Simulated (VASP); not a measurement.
# YTl (Pm-3m) in VASP: a series of runs

The runs below take YTl through single point, with PBEsol.

Everything below comes from runs of VASP 6.6.1. Logs are shortened: lines on timing, memory, paths and dates and some standing lists are left out, and cuts for length are marked.

## 1. Starting point

The structure is cubic, space group Pm-3m (No. 221). The conventional cell has a = 3.843 Å, b = 3.843 Å, c = 3.843 Å, α = 90.00°, β = 90.00°, γ = 90.00°. Around Y (site symmetry m-3m) lie 8 Tl at 3.33 Å. Tl (site symmetry m-3m) has 8 Y at 3.33 Å as nearest neighbours.

## 2. Single point, PBEsol

File INCAR:

```
PREC     = Accurate       # precision mode
ENCUT    = 520            # plane-wave cutoff, eV
EDIFF    = 1E-6           # SCF threshold, eV
ISMEAR   = 1              # smearing method
SIGMA    = 0.1            # smearing width, eV
LREAL    = F              # projectors in reciprocal space
LASPH    = T              # aspherical terms in the spheres
NELM     = 60             # most SCF steps
ALGO     = Normal         # electronic algorithm
ISIF     = 2              # what is computed and relaxed
LWAVE    = F              # write WAVECAR
LCHARG   = F              # write CHGCAR
GGA      = PS             # functional
NBANDS   = 19             # bands
```

File KPOINTS:

```
Automatic mesh
0
Gamma
  8 8 8
```

File POSCAR:

```
YTl
1.0
    3.8425236770      0.0000000000      0.0000000000
    0.0000000000      3.8425236770      0.0000000000
    0.0000000000      0.0000000000      3.8425236770
Y Tl
1 1
Direct
    0.5000000000      0.5000000000      0.5000000000
    0.0000000000      0.0000000000      0.0000000000
```

Potentials or basis: VASP PAW PBE potentials, release 64 (Y_sv, Tl_d).

The run is started by

```bash
> cat potpaw_PBE.64/Y_sv/POTCAR potpaw_PBE.64/Tl_d/POTCAR > POTCAR
> mpirun -np 1 vasp_std > vasp.out
```

OUTCAR:

```text
PREC = Accurate
   ENCUT = 520
   EDIFF = 1E-6
   ISMEAR = 1
   LREAL = F
   LASPH = T
   NELM = 60
   ISIF = 2
   GGA = PS

 ion  position               nearest neighbor table
   1  0.500  0.500  0.500-   2 3.33   2 3.33   2 3.33   2 3.33   2 3.33   2 3.33   2 3.33   2 3.33

   2  0.000  0.000  0.000-   1 3.33   1 3.33   1 3.33   1 3.33   1 3.33   1 3.33   1 3.33   1 3.33

  LATTYP: Found a simple cubic cell.
 ALAT       =     3.8425236770

  Lattice vectors:

 A1 = (   3.8425236770,   0.0000000000,   0.0000000000)
 A2 = (   0.0000000000,   3.8425236770,   0.0000000000)
 A3 = (   0.0000000000,   0.0000000000,   3.8425236770)

Analysis of symmetry for initial positions (statically):
=====================================================================
 Subroutine PRICEL returns:
 Original cell was already a primitive cell.

 Routine SETGRP: Setting up the symmetry group for a
 simple cubic supercell.

 Subroutine GETGRP returns: Found 48 space group operations
[... 9 lines left out ...]

 Routine SETGRP: Setting up the symmetry group for a
 simple cubic supercell.

 Subroutine GETGRP returns: Found 48 space group operations
[... 11 lines left out ...]
                                     Primitive cell

  volume of cell :      56.7348

  direct lattice vectors                    reciprocal lattice vectors
     3.842523677  0.000000000  0.000000000     0.260245631  0.000000000  0.000000000
     0.000000000  3.842523677  0.000000000     0.000000000  0.260245631  0.000000000
     0.000000000  0.000000000  3.842523677     0.000000000  0.000000000  0.260245631

  length of vectors
     3.842523677  3.842523677  3.842523677     0.260245631  0.260245631  0.260245631

  position of ions in fractional coordinates (direct lattice)
     0.500000000  0.500000000  0.500000000
     0.000000000  0.000000000  0.000000000

  ion indices of the primitive-cell ions
   primitive index   ion index
                 1           1
                 2           2

----------------------------------------------------------------------------------------

 KPOINTS: Automatic mesh

Automatic generation of k-mesh.
 Grid dimensions read from file:
 generate k-points for:    8    8    8

 Generating k-lattice:

  Cartesian coordinates                     Fractional coordinates (reciprocal lattice)
     0.032530704  0.000000000  0.000000000     0.125000000  0.000000000  0.000000000
     0.000000000  0.032530704  0.000000000     0.000000000  0.125000000  0.000000000
[... 54 lines left out ...]
   LSORBIT =      F    spin-orbit coupling
   LASPH  =      T    aspherical Exc in radial PAW
   ENCUT  =  520.0 eV  38.22 Ry    6.18 a.u.   7.14  7.14  7.14*2*pi/ulx,y,z
   NELM   =     60;   NELMIN=  2; NELMDL= -5     # of ELM steps
   EDIFF  = 0.1E-05   stopping-criterion for ELM
   LREAL  =      F    real-space projection
   EDIFFG = 0.1E-04   stopping-criterion for IOM
   NSW    =      0    number of steps for IOM
   IBRION =     -1    ionic relax: 0-MD 1-quasi-New 2-CG
   NFREE  =      0    steps in history (QN), initial steepest desc. (CG)
   ISIF   =      2    stress and relaxation
   ISYM   =      2    0-nonsym 1-usesym 2-fastsym
   POTIM  = 0.5000    time-step for ionic-motion
   TEBEG  =    0.0;   TEEND  =   0.0 temperature during run
   PSTRESS=    0.0 pullay stress
   NELECT =      24.0000    total number of electrons
   NUPDOWN=      -1.0000    fix difference up-down
   EMIN   =  10.00;   EMAX   =-10.00  energy-range for DOS
   EFERMI =   0.00;   METHOD = LEGACY
   ISMEAR =     1;   SIGMA  =   0.10  broadening in eV -4-tet -1-fermi 0-gaus
   EFERMI_NEDOS =   21; number of points for ismear=-14 and -15
   IALGO  =     38    algorithm
   IMIX   =      4    mixing-type and parameters
     AMIX     =   0.40;   BMIX     =  1.00
     AMIX_MAG =   1.60;   BMIX_MAG =  1.00
  volume/ion in A,a.u.               =      28.37       191.43
  Fermi-wavevector in a.u.,A,eV,Ry     =   1.228934  2.322349 20.548603  1.510280
  Thomas-Fermi vector in A             =   2.363841
   LORBIT       =      0    0 simple, 1 ext, 2 COOP (PROOUT), +10 PAW based schemes
   GGA     = PS    functional components
   LHFCALC =     F    Hartree Fock is set to
   AEXX    =    0.0000 exact exchange contribution
   IVDW    =     0    specifies the selected vdW correction
   LEPSILON=     F    determine dielectric tensor
   LRPA    =     F    only Hartree local field effects (RPA)
 non-spin polarized calculation
 Methfessel and Paxton  Order N= 1 SIGMA  =   0.10
  energy-cutoff  :      520.00
  volume of cell :       56.73
 maximum number of plane-waves:      1568
 NGX is ok and might be reduce to    30
   NGX = 15   NGY = 15   NGZ = 15

 number of electron      24.0000000 magnetization

 Free energy of the ion-electron system (eV)
  ---------------------------------------------------
  ext. energy  EPLUGINS =         0.00000000
  ---------------------------------------------------
  free energy    TOTEN  =       -10.31255944 eV

  energy without entropy =      -10.31115021  energy(sigma->0) =      -10.31208970

 E-fermi :   5.4132     XC(G=0): -10.2886

 val. band max:        5.4053033135   @ k =   0.3750   0.1250   0.0000
 cond. band min:       5.4295895361   @ k =   0.3750   0.0000   0.0000
 fundamental gap:      0.0242862227
 Fermi energy:         5.4132356402

 k-point     1 :       0.0000    0.0000    0.0000
  band No.  band energies     occupation
      1     -37.7845      2.00000
      2     -17.7137      2.00000
      3     -17.7137      2.00000
      4     -17.7137      2.00000
      5      -6.1758      2.00000
      6      -6.1758      2.00000
[... 505 lines left out ...]
      6      -6.0717      2.00000
[... 11 lines left out ...]
     18      10.8048      0.00000
     19      11.9770      0.00000

 [... further k-points ...]

------------------------ aborting loop because EDIFF is reached ----------------------------------------

  FORCE on cell =-STRESS in cart. coord.  units (eV):
  Direction    XX          YY          ZZ          XY          YZ          ZX
  --------------------------------------------------------------------------------------
  -------------------------------------------------------------------------------------
  Total       -1.6599425     -1.6599425     -1.6599425     -0.0000000      0.0000000     -0.0000000
  in kB      -46.8763706    -46.8763706    -46.8763706     -0.0000000      0.0000000     -0.0000000
  external PRESSURE =     -46.8763706 kB  Pullay stress =       0.0000000 kB

 VOLUME and BASIS-vectors are now :
 -----------------------------------------------------------------------------
  energy-cutoff  :      520.00
  volume of cell :       56.73
      direct lattice vectors                 reciprocal lattice vectors
     3.842523677  0.000000000  0.000000000     0.260245631  0.000000000  0.000000000
     0.000000000  3.842523677  0.000000000     0.000000000  0.260245631  0.000000000
     0.000000000  0.000000000  3.842523677     0.000000000  0.000000000  0.260245631

 POSITION                                       TOTAL-FORCE (eV/Angst)
 -----------------------------------------------------------------------------------
      1.92126      1.92126      1.92126         0.000000      0.000000      0.000000
      0.00000      0.00000      0.00000         0.000000      0.000000      0.000000
 -----------------------------------------------------------------------------------
    total drift:                                0.000000      0.000000     -0.000000

  FREE ENERGIE OF THE ION-ELECTRON SYSTEM (eV)
  ---------------------------------------------------
  free  energy   TOTEN  =       -10.3125594401 eV

  energy  without entropy=      -10.3111502053  energy(sigma->0) =      -10.31208970
```

stdout:

```text
POSCAR found type information on POSCAR Y Tl
 POSCAR found :  2 types and       2 ions
 scaLAPACK will be used
 -----------------------------------------------------------------------------
|                                                                             |
|                                                                             |
|     You enforced a specific xc type in the INCAR file but a different       |
|     I HOPE YOU KNOW WHAT YOU ARE DOING!                                     |
|                                                                             |
 -----------------------------------------------------------------------------

 LDA part: xc-table for (Slater+PW92), standard interpolation
 POSCAR, INCAR and KPOINTS ok, starting setup
 FFT: planning ... GRIDC
 FFT: planning ... GRID_SOFT
 FFT: planning ... GRID
 WAVECAR not read
 entering main loop
```

Run time: 14 s. Hardware: 1 thread of Intel Xeon 6975P-C (Granite Rapids), shared host; peak memory 0.2 GiB.

Results:

```
Free energy            : -10.3126 eV
Pressure               : -4.7 GPa
Band gap on the k mesh : none (metal or under the smearing width)
```

Caveat: the PAW data sets were made with another functional, which shifts forces and pressure a little. Spin-orbit coupling is left out, which matters for the levels of Tl.

## 3. Single point, PBEsol

This run uses another cell than the first one, of 29.03 Å³/atom, 1.023 times its volume.

File INCAR:

```
SYSTEM = YTl
ALGO = Normal ; EDIFF = 1E-6
ENCUT = 520 ; GGA = PS
ISIF = 2 ; ISMEAR = 1
LASPH = .TRUE. ; LCHARG = .FALSE.
LREAL = .FALSE. ; LWAVE = .FALSE.
NBANDS = 19 ; NELM = 100
PREC = Accurate ; SIGMA = 0.1
```

File KPOINTS:

```
k-points
0
G
  8 8 8
  0 0 0
```

File POSCAR:

```
YTl
1.0
    3.8720827131      0.0000000000      0.0000000000
    0.0000000000      3.8720827131      0.0000000000
    0.0000000000      0.0000000000      3.8720827131
Y Tl
1 1
Direct
    0.5000000000      0.5000000000      0.5000000000
    0.0000000000      0.0000000000      0.0000000000
```

Potentials or basis: VASP PAW PBE potentials, release 64 (Y_sv, Tl_d).

The run is started by

```bash
> cat potpaw_PBE.64/Y_sv/POTCAR potpaw_PBE.64/Tl_d/POTCAR > POTCAR
> mpirun -np 1 vasp_std > vasp.out
```

Run time: 14 s. Hardware: 1 thread of Intel Xeon 6975P-C (Granite Rapids), shared host; peak memory 0.2 GiB.

The run converged. Its results:

* Free energy: -10.2705 eV
* Pressure: -5.6 GPa
* Band gap on the k mesh: none (metal or under the smearing width)

Levels at points of the mesh, in eV from the Fermi level:
```tsv
k point	band 10	band 11	band 12	band 13	band 14	band 15
(0.00, 0.00, 0.00)	-8.66	-0.13	-0.13	2.77	2.77	2.77
(0.50, 0.00, 0.00)	-6.80	-3.95	0.05	0.56	0.56	3.06
(0.50, 0.50, 0.00)	-6.24	-1.46	-1.46	-0.23	2.11	2.11
(0.50, 0.50, 0.50)	-4.51	-2.28	-2.28	-2.28	3.72	3.72
```

Caveat: the PAW data sets were made with another functional, which shifts forces and pressure a little. The run has no spin-orbit coupling, so splittings on Tl are missing.
